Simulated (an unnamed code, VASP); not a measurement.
# Cross-check of LaP12Ru4 between VASP and the unnamed code

One calculation is typed for both programs; each brings its own data sets. How far apart do they land? The cell is taken from a series of runs on this material, whose earlier steps may have relaxed, scaled, displaced or heated it; both programs get it as it stands.

Main program and level: unnamed code; plane waves, with VASP 6.6.1 beside it; BLYP with D3(BJ).

## (1) Set-up

It takes space group Im-3 (No. 204, cubic). The conventional cell has a = 8.080 Å, b = 8.080 Å, c = 8.080 Å, α = 90.00°, β = 90.00°, γ = 90.00°. Nearest to La lie 12 P at 3.12 Å. Nearest to P lie 6 P at 2.29 to 3.10 Å and 2 Ru at 2.36 Å and 1 La at 3.12 Å. Ru has 6 P at 2.36 Å nearest. Farther neighbours are not listed.

## (2) the unnamed code: relaxation of cell and atoms, BLYP with D3(BJ)

The unnamed code runs on its default PAW (the set named soft_2) files.

The relaxed volume is the usual yardstick between codes: in a stiff, nearly cubic crystal its relative difference is about their pressure difference at one cell divided by the bulk modulus.

The input, input.yaml:

```yaml
crystal:
  lattice:
    - [-4.0398260459, 4.0398260459, 4.0398260459]
    - [4.0398260459, -4.0398260459, 4.0398260459]
    - [4.0398260459, 4.0398260459, -4.0398260459]
  atoms:
    - { symbol: La, position: [0.0, 0.0, 0.0] }
    - { symbol: P, position: [0.856333, 0.64142318, 0.49775618] }
    - { symbol: P, position: [0.856333, 0.35857682, 0.21490982] }
    - { symbol: P, position: [0.143667, 0.64142318, 0.78509018] }
    - { symbol: P, position: [0.35857682, 0.50224382, 0.143667] }
    - { symbol: P, position: [0.50224382, 0.143667, 0.35857682] }
    - { symbol: P, position: [0.143667, 0.35857682, 0.50224382] }
    - { symbol: P, position: [0.64142318, 0.78509018, 0.143667] }
    - { symbol: P, position: [0.21490982, 0.856333, 0.35857682] }
    - { symbol: P, position: [0.64142318, 0.49775618, 0.856333] }
    - { symbol: P, position: [0.78509018, 0.143667, 0.64142318] }
    - { symbol: P, position: [0.35857682, 0.21490982, 0.856333] }
    - { symbol: P, position: [0.49775618, 0.856333, 0.64142318] }
    - { symbol: Ru, position: [0.0, 0.0, 0.5] }
    - { symbol: Ru, position: [0.0, 0.5, 0.0] }
    - { symbol: Ru, position: [0.5, 0.0, 0.0] }
    - { symbol: Ru, position: [0.5, 0.5, 0.5] }
kpoints:
  mp_grid: { grid: [6, 6, 6] }
hamiltonian:
  xc: blyp
  dispersion: d3bj
scf:
  occupations: { method: gaussian, width: 0.1 }
output:
  forces: true
  stress: true
  eigenvalues: true
relax:
  adjacent_minimum: "off"
  f_tol: 0.005
  max_steps: 60
  cell: { stress_tol: 0.03 }
```

Started as:

```console
$ dft run input.yaml --threads 32 --pin off --max-ram 65536MiB --backend cuda --events-out ev --progress --plain --runs-dir out --max-vram 78GiB
```

Numbers of over 12 decimals in the logs are rounded to 6 here.

What it wrote:

```text
The last accepted step is kept in <dir> (removed where the run ends without a failure and the disk answers)
Engine: dft, aarch64-unknown-linux-gnu
Pseudopotentials: kind: paw
Pseudopotential: La, paw, valence charge 11, recommended cutoff 420 eV (normal), La.paw
Pseudopotential: P, paw, valence charge 5, recommended cutoff 420 eV (normal), P.paw
Pseudopotential: Ru, paw, valence charge 16, recommended cutoff 420 eV (normal), Ru.paw
Functional definition: BLYP
  parameter beta = 0.0042
  parameter a = 0.04918
  parameter b = 0.132
  parameter c = 0.2533
  parameter d = 0.349
  exchange = b88_x(beta = beta)
  correlation = lyp_c(a = a, b = b, c = c, d = d)
[...]
Crystal: 17 atoms, lattice volume = 263.723 Å³
Basis set: ecut = 420 eV, 5233 PW (Γ), exchange–correlation on 96×96×96 points (8 copies of the dense FFT grid, shifted against one another)
Bands: 85, of which v1, the nominal top of the filled ones, is band 68 counted from 1 (67 counted from 0)
Symmetry: 24 space group operations
Space group: Im-3 (ITA 204), of the structure as read, at distance tolerance 6.4e-5 Å
k-points: 18 of 216
Non-local potential: La, projectors of the file, l = 0: 3, l = 1: 2, l = 2: 2, l = 3: 3
Non-local potential: P, projectors of the file, l = 0: 2, l = 1: 2, l = 2: 2
Non-local potential: Ru, projectors of the file, l = 0: 3, l = 1: 2, l = 2: 2, l = 3: 1
PAW form: soft (Blöchl's): semilocal exchange-correlation on the pseudo side does not see the compensation charge
PAW frozen core: La, regenerated for the run's functional, and the local potential with it (the file was generated under x = pbe(κ = 0.804, μ = 0.219515), c = pbe(β = 0.066725))
PAW frozen core: P, regenerated for the run's functional, and the local potential with it (the file was generated under x = pbe(κ = 0.804, μ = 0.219515), c = pbe(β = 0.066725))
PAW frozen core: Ru, regenerated for the run's functional, and the local potential with it (the file was generated under x = pbe(κ = 0.804, μ = 0.219515), c = pbe(β = 0.066725))
PAW one-centre angular grid: La, 590 points (default); XC on 64 Gauss nodes
PAW one-centre angular grid: P, 110 points (default); XC on 64 Gauss nodes
PAW one-centre angular grid: Ru, 590 points (default); XC on 64 Gauss nodes
Initial density: superposition of atomic densities (neutral atoms: chi_scale 0, normalization atom), corrected by the library's trained network
Initial wavefunctions: pseudopotential atomic-orbital guess
[...]
Functional: x = b88, c = lyp
SCF iter   1: F=—  HF=-38983.897412 eV  |F-HF|=—  |Δ(HF+E_count)|=         —  Δρ=1.20e-2  dr2=5.87e-1  ethr=1.77e-3  ⟨swp⟩=6.8  Hψ=6633  notcnv=0
preconditioner: auto → Kerker (q_TF=auto, 2.440 Å⁻¹)  [metal: Δε(μ)=0.024 eV  Ē_g=7.958 eV  σ=0.100 eV  W_gap=0.13  n_scr=54 (ndim 8)  ℏωp=23.0 eV  f_vac=0.000  D(μ)=5.08/eV (n_scr^D=18)]
SCF iter   2: F=—  HF=-38983.780866 eV  |F-HF|=—  |Δ(HF+E_count)|=   1.17e-1  Δρ=6.50e-3  dr2=1.97e-1  ethr=4.35e-4  ⟨swp⟩=1.1  Hψ=1766  notcnv=0  defer=4
[...]
SCF iter   7: F=-38983.725639 eV  HF=-38983.725639 eV  |F-HF|=8.44e-9  |Δ(HF+E_count)|=   3.90e-7  Δρ=3.10e-6  dr2=2.05e-8  ethr=7.41e-11  ⟨swp⟩=12.7  Hψ=7692  notcnv=0
SCF 1 converged in 7 iterations: F = -38983.725639 eV  dr2 = 2.05e-8
  greatest PAW one-centre occupation: 0.999 electrons in one spin orbital (limit 2), on the Ru atom at site 13 (counted from 0), in its partial waves of l = 0
relax step   1: F+E_penalty+E_count = -38983.72563912 eV  Δ(F+E_penalty+E_count) = +0.000e0 eV  max|allowed force component| = 3.730e-2 eV/Å  Δτ_max = 0.0000 Å  P = -1.107 GPa  Ω = 263.723 Å³  (7 SCF iters, dr2 threshold 1.00e-7 eV, accepted)
[...]
relax step   2: F+E_penalty+E_count = -38983.73229747 eV  Δ(F+E_penalty+E_count) = -6.658e-3 eV  max|allowed force component| = 3.160e-2 eV/Å  Δτ_max = 0.0014 Å  P = +0.011 GPa  Ω = 261.951 Å³  energy of the carried Pulay correction = +3.829e-4 eV  (6 SCF iters, dr2 threshold 1.70e-6 eV, accepted)
[...]
relax step   3: F+E_penalty+E_count = -38983.73274354 eV  Δ(F+E_penalty+E_count) = -4.461e-4 eV  max|allowed force component| = 1.009e-2 eV/Å  Δτ_max = 0.0015 Å  P = -0.001 GPa  Ω = 261.952 Å³  energy of the carried Pulay correction = +3.826e-4 eV  (6 SCF iters, dr2 threshold 6.24e-8 eV, accepted)
[...]
relax step   4: F+E_penalty+E_count = -38983.73278886 eV  Δ(F+E_penalty+E_count) = -4.532e-5 eV  max|allowed force component| = 1.045e-4 eV/Å  Δτ_max = 0.0006 Å  P = +0.000 GPa  Ω = 261.945 Å³  energy of the carried Pulay correction = +3.841e-4 eV  (6 SCF iters, dr2 threshold 6.36e-9 eV, accepted)
[...]
relax step   5: F+E_penalty+E_count = -38983.73240755 eV  Δ(F+E_penalty+E_count) = +3.813e-4 eV  max|allowed force component| = 1.120e-4 eV/Å  Δτ_max = 0.0000 Å  P = -0.002 GPa  Ω = 261.945 Å³  stress off target by 1.62e-3 GPa  SCF on the basis re-selected at this cell (its energy is not comparable with the rows above)  (8 SCF iters)
[...]
SCF converged after 8 iterations
[...]
k-point 1: bands = ["-58.4486", "-58.4484", "-58.4483", "-58.4483", "-28.5352", "-28.5352", "-28.5349", "-28.5309", "-28.5309", "-28.5304", "-28.5272", "-28.5269", "-28.4573", "-28.4573", "-28.4569", "-28.4517", "-18.9932", "-2.9195", "-2.9067", "-2.9065", "-0.7607", "0.6208", "0.7211", "2.7999", "2.8010", "2.9136", "3.3536", "3.3987", "3.4859", "4.8029", "4.8913", "4.9369", "7.2943", "7.3154", "7.5606", "8.2612",  [...]
  k-point 2: bands = ["-58.4485", "-58.4484", "-58.4483", "-58.4483", "-28.5347", "-28.5346", "-28.5332", "-28.5315", "-28.5314", "-28.5296", "-28.5288", "-28.5276", "-28.4574", "-28.4573", "-28.4558", "-28.4528", "-18.9928", "-2.9506", "-2.9144", "-2.9139", "-0.4435", "0.3827", "0.7752", "2.5289", "2.6240", "2.9340", "3.1657", "3.1757", "3.3565", "5.1855", "5.3485", "5.4151", "7.3623", "7.3853", "7.8813", "8.1299",  [...]
  k-point 17: bands = ["-58.4485", "-58.4485", "-58.4485", "-58.4482", "-28.5363", "-28.5363", "-28.5324", "-28.5324", "-28.5324", "-28.5273", "-28.5273", "-28.5273", "-28.4607", "-28.4542", "-28.4542", "-28.4542", "-18.9919", "-2.9366", "-2.9366", "-2.9366", "0.0591", "0.0591", "1.0778", "2.0437", "2.0437", "2.0437", "3.3761", "3.3761", "3.3761", "5.9432", "5.9432", "5.9432", "7.9037", "8.1537", "8.1537", "8.1537",  [...]
--- Relaxed structure (4 steps of the walk, 4 accepted, 1 SCFs on fresh bases) ---
  F+E_penalty+E_count = -38983.73240755 eV   max|allowed force component| = 1.120e-4 eV/Å   (the final SCF, on the basis selected at the relaxed cell)
  cell:  # Å, volume = 261.9451 Å³
    - [-4.030727, 4.030727, 4.030727]
    - [4.030727, -4.030727, 4.030727]
    - [4.030727, 4.030727, -4.030727]
  atoms:
    - { symbol: La, position: [0, 0, 0] }
    - { symbol: P, position: [0.856639, 0.641463, 0.498102] }
    - { symbol: P, position: [0.856639, 0.358537, 0.215176] }
    - { symbol: P, position: [0.143361, 0.641463, 0.784824] }
    - { symbol: P, position: [0.358537, 0.501898, 0.143361] }
    - { symbol: P, position: [0.501898, 0.143361, 0.358537] }
    - { symbol: P, position: [0.143361, 0.358537, 0.501898] }
    - { symbol: P, position: [0.641463, 0.784824, 0.143361] }
    - { symbol: P, position: [0.215176, 0.856639, 0.358537] }
    - { symbol: P, position: [0.641463, 0.498102, 0.856639] }
    - { symbol: P, position: [0.784824, 0.143361, 0.641463] }
    - { symbol: P, position: [0.358537, 0.215176, 0.856639] }
    - { symbol: P, position: [0.498102, 0.856639, 0.641463] }
    - { symbol: Ru, position: [0.0, 0.0, 0.5] }
    - { symbol: Ru, position: [0.0, 0.5, 0.0] }
    - { symbol: Ru, position: [0.5, 0.0, 0.0] }
    - { symbol: Ru, position: [0.5, 0.5, 0.5] }
```

It took 3.7 s on 1 × NVIDIA GB200 (shared by up to 2 runs) with 32 threads of Arm Neoverse V2, shared host; peak memory 1 GiB.

In the SCF lines HF is the Harris–Foulkes energy and dr2 the Hartree energy of the density residual, in eV; the loop may stop once dr2 is under the threshold and the program's other checks hold. Hψ counts applications of the Hamiltonian.

(Part 1 of 2 ends here.)

[Lines on the potential files, build, host, timing and source positions are cut from VASP's logs without a mark.]

[Logs are printed without paths, hosts, clocks, repeated set-up lines and the standing remarks that a program may print on its own settings, such as how far it seeks lower states.]

[Hosts, paths, dates, database ids (printed as entryN), source tags and the programs' standing remarks are cut or masked in the printed files.]

[VASP runs that did not converge can be left out without a line of their own.]
